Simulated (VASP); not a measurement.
# SnO₂: convergence, relaxation of the cell

SnO₂, P6_3/mmc (no. 194), 6 atoms in the cell. VdW-DF-cx; PAW potentials Sn_d, O (PBE set). VASP 6.6.1. The cell is changed on purpose: volume scaled by 1.03.

Wanted: cell volume within 0.2 %; lattice lengths within 0.1 %; shortest distances from each atom, periodic images included within 0.005 Å.

What the run is for: cell; Accuracy asked: standard; Relaxation passes: 2.

The series start from Plane-wave cutoff (eV): 600; k-point mesh: 6 × 6 × 2; Relaxation passes: 2; Ionic threshold (EDIFFG): -0.005; Electronic threshold (eV): 1e-6; Precision mode (PREC): Accurate; Relaxation algorithm: IBRION=2 POTIM=0.5. Each series keeps the choices made before it, and each single choice may use up half of a tolerance. Times cover all steps of a run.

## Plane-wave cutoff (eV)

| Plane-wave cutoff (eV) | Cell volume (Å³) | Lattice lengths, largest deviation against the largest value | Shortest distances from each atom, periodic images included, largest deviation (Å) | Time (s) |
|---|---|---|---|---|
| 400 | 85.25 | 7.4 % | 0.0126 | 800 |
| 460 | 91.01 | 2.6 % | 0.0023 | 958 |
| 520 | 93.25 | 0.52 % | 0.0003 | 827 |
| 600 | 92.67 | 1.1 % | 0.0008 | 1119 |
| 700 | 93 | 0.72 % | 0.0008 | 1472 |
| 840 (reference) | 93.78 | 0 % | 0.0000 | 1606 |

Chosen: 840; the next looser run is off by more than half of the tolerance, so convergence isn't shown beyond this value.

## k-point mesh

| k-point mesh | Cell volume (Å³) | Lattice lengths, largest deviation against the largest value | Shortest distances from each atom, periodic images included, largest deviation (Å) | Time (s) |
|---|---|---|---|---|
| 3 × 3 × 1 | 94.77 | 0.43 % | 0.0087 | 258 |
| 4 × 4 × 1 | 94.5 | 0.57 % | 0.0014 | 420 |
| 5 × 5 × 2 | 93.93 | 0.035 % | 0.0006 | 1048 |
| 6 × 6 × 2 | 93.78 | 0.098 % | 0.0002 | 1606 |
| 8 × 8 × 2 | 93.86 | 0.041 % | 0.0002 | 1945 |
| 10 × 10 × 3 (reference) | 93.86 | 0 % | 0.0000 | 2444 |

Chosen: 8 × 8 × 2, the loosest value from which every tighter one stays within half of the tolerance.

## All choices together

| Input | Cell volume (Å³) | Lattice lengths, largest deviation against the largest value | Shortest distances from each atom, periodic images included, largest deviation (Å) | Time (s) |
|---|---|---|---|---|
| the program's defaults (naive) | 84.87 | 8 % | 0.0137 | 91 |
| chosen settings | 93.86 | 0.041 % | 0.0002 | 1945 |
| reference settings throughout | 93.86 | 0 % | 0.0000 | 2444 |

The chosen settings stay within the tolerance of the reference run, but the reference itself isn't shown to be converged in: Plane-wave cutoff (eV), Ionic threshold (EDIFFG), Electronic threshold (eV).

Values of the reference run: Lattice lengths: 3.201, 3.201, 10.58 Å.

## The input

INCAR.step1:
```
SYSTEM = SnO2
GGA = CX
LUSE_VDW = .True.
AGGAC = 0.0
ISMEAR = 0
SIGMA = 0.03
LWAVE = .False.
LCHARG = .False.
NSW = 80
PREC = Accurate
LASPH = .True.
LREAL = .False.
ALGO = Normal
EDIFF = 1E-6
NELM = 120
GGA_COMPAT = .False.
IBRION = 2
ISIF = 3
EDIFFG = -0.005
NELMIN = 4
ENCUT = 840
EFERMI = MIDGAP
KPAR = 8
POTIM = 0.5
```

INCAR.step3, as INCAR.step1 but for:
```
- NSW = 80
- IBRION = 2
- ISIF = 3
- EDIFFG = -0.005
- NELMIN = 4
- POTIM = 0.5
+ ISIF = 2
```

KPOINTS:
```
Automatic mesh
0
Gamma
  8 8 2
  0 0 0
```

POSCAR.step1:
```
SnO2
1.0
    3.2625635943      0.0000000000      0.0000000000
   -1.6312817972      2.8254629542      0.0000000000
    0.0000000000      0.0000000000     10.8974061961
Sn O
2 4
Direct
    0.0000000000      0.0000000000      0.0000000000
    0.0000000000      0.0000000000      0.5000000000
    0.3333333333      0.6666666667      0.9058620000
    0.3333333333      0.6666666667      0.5941380000
    0.6666666667      0.3333333333      0.0941380000
    0.6666666667      0.3333333333      0.4058620000
```

Commands (each step's output is kept before the next begins):
```
cat potpaw_PBE.64/Sn_d/POTCAR potpaw_PBE.64/O/POTCAR > POTCAR
cp INCAR.step1 INCAR
cp POSCAR.step1 POSCAR
mpirun -np 8 vasp_std > vasp.out
cp CONTCAR POSCAR
mpirun -np 8 vasp_std > vasp.out
cp CONTCAR POSCAR
cp INCAR.step3 INCAR
mpirun -np 8 vasp_std > vasp.out
```

The chosen input took VASP 6.6.1 1945 s on 8 cores (AMD EPYC 7R13 (Zen 3)), a shared host.

## An input that fails: IBRION = 1 with the long step POTIM = 3.0

VASP's message: Orbital orthonormalization failed in the inversion of matrix LAPACK: Routine ZPOTRF failed! kpoint: 1 spin: 1 Possible solutions for this issue are: - Please check whether the atoms are too close to each other. - Decreasing POTIM might help during relaxations or MDs. - Deleting CHGCAR or WAVECAR if incompatible with the structure. - Try calculating without symmetrizing (ISYM = 0 or ISYM = -1). ….

Changes against the starting input:
```
(all steps)
- NSW = 80
- NELM = 120
- IBRION = 2
- POTIM = 0.5
+ NSW = 30
+ NELM = 58
+ IBRION = 1
+ POTIM = 3.0
```
